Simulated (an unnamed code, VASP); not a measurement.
# Cross-check of BeTe between VASP and the unnamed code, part 2 of 2

Wanted: the spread between two codes on one cell, functional and k mesh. The cell is a member of a volume series, scaled by 0.97 from a relaxed one, so a pressure remains.

VASP 6.6.1 and the unnamed code.

So far. Step 6 (unnamed code: single point, LDA, volume scaled by 1.03): The run ends at a pressure of -2.02 GPa.

**10. VASP: single point, r2SCAN, volume scaled by 0.985**

Level of this step: r2SCAN; plane waves and PAW (Te, Be) (VASP).

With cell and atoms fixed, the geometry can't cause a difference; cores, projectors, grids and the points listed under the comparison can. The cell compared in this pair holds 44.74 Å³, against 44.35 Å³ for the pair before.

The input asks for a relaxation, which ended at its first step since no free force or stress exceeded the threshold; so it serves as a single point.

Contents of INCAR:

```
SYSTEM = BeTe
PREC = Accurate
ENCUT = 500
EDIFF = 1E-06
NELM = 100
ISMEAR = 0
SIGMA = 0.03
LREAL = .FALSE.
ALGO = Normal
METAGGA = R2SCAN
LASPH = .TRUE.
NBANDS = 10
LORBIT = 11
LWAVE = .FALSE.
LCHARG = .FALSE.
KPAR = 4
IBRION = 2
NSW = 30
ISIF = 4
EDIFFG = -0.01
```

Contents of POSCAR:

```
BeTe
1.0
    0.0000000000      2.8176520392      2.8176520392
    2.8176520392      0.0000000000      2.8176520392
    2.8176520392      2.8176520392      0.0000000000
Te Be
1 1
Direct
    0.2500000000      0.2500000000      0.2500000000
    0.0000000000      0.0000000000      0.0000000000
```

Contents of KPOINTS:

```
Automatic mesh
0
Gamma
6 6 6
0 0 0
```

PAW data sets: Te and Be (PBE family, release 64).

Launch:

```sh
$ mpirun -np 4 vasp_std
```

Numbers of over 12 decimals in the logs are rounded to 6 here.

The program printed:

```text
[banner, memory and clock lines left out]
running    4 mpi-ranks, on    1 nodes
[...]
|                                                                             |
|               ----> ADVICE to this user running VASP <----                  |
|                                                                             |
|     You enforced a specific xc type in the INCAR file but a different       |
|     [... a line on the potential file left out ...]
|     I HOPE YOU KNOW WHAT YOU ARE DOING!                                     |
|                                                                             |

 LDA part: xc-table for (None), standard interpolation
 POSCAR, INCAR and KPOINTS ok, starting setup
[...]
entering main loop
       N       E                     dE             d eps       ncg     rms          rms(c)
DAV:   1    -0.428925121425E+01   -0.42893E+01   -0.32121E+03   320   0.629E+02
DAV:   2    -0.307186253248E+02   -0.26429E+02   -0.24982E+02   430   0.955E+01
DAV:   3    -0.317729646686E+02   -0.10543E+01   -0.10535E+01   418   0.214E+01
DAV:   4    -0.317814807713E+02   -0.85161E-02   -0.85155E-02   392   0.228E+00
[...]
DAV:  10    -0.306778385146E+02   -0.62066E-04   -0.12134E-04   412   0.705E-02    0.382E-02
DAV:  11    -0.306778434862E+02   -0.49716E-05   -0.14610E-05   370   0.322E-02    0.217E-02
DAV:  12    -0.306778443020E+02   -0.81584E-06   -0.63255E-07   342   0.597E-03
   1 F= -.30677844E+02 E0= -.30677844E+02  d E =-.306778E+02
[...]
reached required accuracy - stopping structural energy minimisation
```

Parts of OUTCAR (step 10):

```text
  Total        0.2618929      0.2618929      0.2618929      0.0000000      0.0000000      0.0000000
  in kB        9.3786903      9.3786903      9.3786903      0.0000000      0.0000000      0.0000000
  external PRESSURE =       9.3786903 kB  Pullay stress =       0.0000000 kB

 POSITION                                       TOTAL-FORCE (eV/Angst)
 -----------------------------------------------------------------------------------
      1.40883      1.40883      1.40883         0.000000      0.000000      0.000000
      0.00000      0.00000      0.00000        -0.000000     -0.000000     -0.000000
 -----------------------------------------------------------------------------------
    total drift:                                0.000000      0.000000      0.000000

  FREE ENERGIE OF THE ION-ELECTRON SYSTEM (eV)
  ---------------------------------------------------
  free  energy   TOTEN  =       -30.6778443020 eV

  energy  without entropy=      -30.6778443020  energy(sigma->0) =      -30.67784430

[... 2 parts as in an earlier step ...]

[... 2 further parts left out ...]
[key lines of the parts left out:]
E-fermi :   5.0523
```

**11. The unnamed code: single point, r2SCAN, volume scaled by 0.985**

The same cell, functional, mesh and smearing now go to the unnamed code, which takes its cutoff from its data sets.

The cell is a member of a volume series, scaled by 0.985 from a relaxed one, so a pressure remains.

Contents of input.yaml:

```yaml
crystal:
  lattice:
    - [0.0, 2.81765204, 2.81765204]
    - [2.81765204, 0.0, 2.81765204]
    - [2.81765204, 2.81765204, 0.0]
  atoms:
    - { symbol: Te, position: [0.25, 0.25, 0.25] }
    - { symbol: Be, position: [0.0, 0.0, 0.0] }
hamiltonian:
  xc: r2scan
  pseudopotentials: { kind: paw }
kpoints:
  mp_grid: { grid: [6, 6, 6] }
scf:
  occupations: { method: gaussian, width: 0.03 }
  n_extra_bands: 4
output:
  forces: true
  stress: true
  eigenvalues: true
```

Launch:

```sh
$ dft run input.yaml --threads 2 --pin off --max-ram 4608MiB --backend cpu --events-out ev --progress --plain --runs-dir out
```

The program printed:

```text
[...]
Crystal: 2 atoms, lattice volume = 44.740 Å³
Basis set: ecut = 500 eV, 1139 PW (Γ), exchange–correlation on 120×120×120 points (64 copies of the dense FFT grid, shifted against one another)
Bands: 13, of which v1, the nominal top of the filled ones, is band 9 counted from 1 (8 counted from 0)
Symmetry: 24 space group operations
[...]
--- Band table (eV; the first three rows and the last of 16) ---
  k-point 0: bands = [... 5 lower, -5.5511, 7.2260, 7.2260, 7.2260, 11.2544, 11.2544, 11.2544, 11.7074]
  k-point 1: bands = [... 5 lower, -5.2761, 5.2009, 6.8409, 6.8409, 11.1859, 11.8192, 11.8192, 13.6249]
  k-point 2: bands = [... 5 lower, -4.5860, 2.6260, 6.2813, 6.2813, 10.8880, 12.2946, 12.2946, 15.6862]
  k-point 15: bands = [... 5 lower, -3.5563, 2.2406, 3.7315, 4.0576, 11.3701, 11.9200, 15.2350, 15.4819]
[key lines of the parts left out:]
SCF converged after 6 iterations
Free energy (F): -7089.083116 eV
Fermi energy:    8.399191 eV
P = ⅓ Tr σ = 0.7444 GPa (7.444 kbar)
```

Run time: 4.3 s. Hardware: 2 threads of Arm Neoverse N1, shared host; peak memory 0.39 GiB.

The run ends at a pressure of 0.74 GPa.

**12. Comparison**

What differs besides the data sets and the points named for the pairs above, as far as they apply: VASP keeps PBE cores, the unnamed code makes them for the functional. Total energies have different zeros and are not compared.

Compared:

| quantity | unnamed code | VASP | difference |
| --- | --- | --- | --- |
| pressure (GPa) | 0.74 | 0.94 | -0.19 |
| gap on the k mesh (eV) | 2.346 | 2.338 | +0.008 |

A gap on the mesh is an upper bound, since the band edges may lie between its points.

**13. Further runs**

Further runs change the set-up of one program: the unnamed code's method, potentials or start, or VASP's data sets, cutoff or form of LDA. The table gives the unnamed code less VASP for each quantity, since a change that brings one quantity closer may part another.

| run | pressure (GPa) | gap on the k mesh (eV) |
| --- | --- | --- |
| as above | -0.19 | 0.0079 |
| unnamed code's all-electron LAPW method | -0.17 | 0.0066 |

The further unnamed-code run took 15 s on 2 threads of Arm Neoverse N1, shared host.

**14. What came out**

```
difference in gap on the k mesh (single point, LDA, volume scaled by 0.97)     : 0.021 eV
difference in gap on the k mesh (single point, LDA, volume scaled by 1.03)     : 0.018 eV
difference in gap on the k mesh (single point, r2SCAN, volume scaled by 0.985) : 0.0079 eV
```

**Reading.** The difference in gap on the k mesh is 0.021 eV (single point, LDA, volume scaled by 0.97), within the 0.08 eV picked in this series as the mark of a large difference. For single point, LDA, volume scaled by 0.97, no further run moves any of the tabulated differences by more than a quarter of its size. For single point, LDA, volume scaled by 1.03, no further run moves any of the tabulated differences by more than a quarter of its size. For single point, r2SCAN, volume scaled by 0.985, no further run moves any of the tabulated differences by more than a quarter of its size. 2 further runs of this series are not shown here. How closely two codes agree says nothing of how well the functional describes the real material.

[Lines on the potential files, build, host, timing and source positions are cut from VASP's logs without a mark.]

[Logs are printed without paths, hosts, clocks, repeated set-up lines and the standing remarks that a program may print on its own settings, such as how far it seeks lower states.]

[Hosts, paths, dates, database ids (printed as entryN), source tags and the programs' standing remarks are cut or masked in the printed files.]
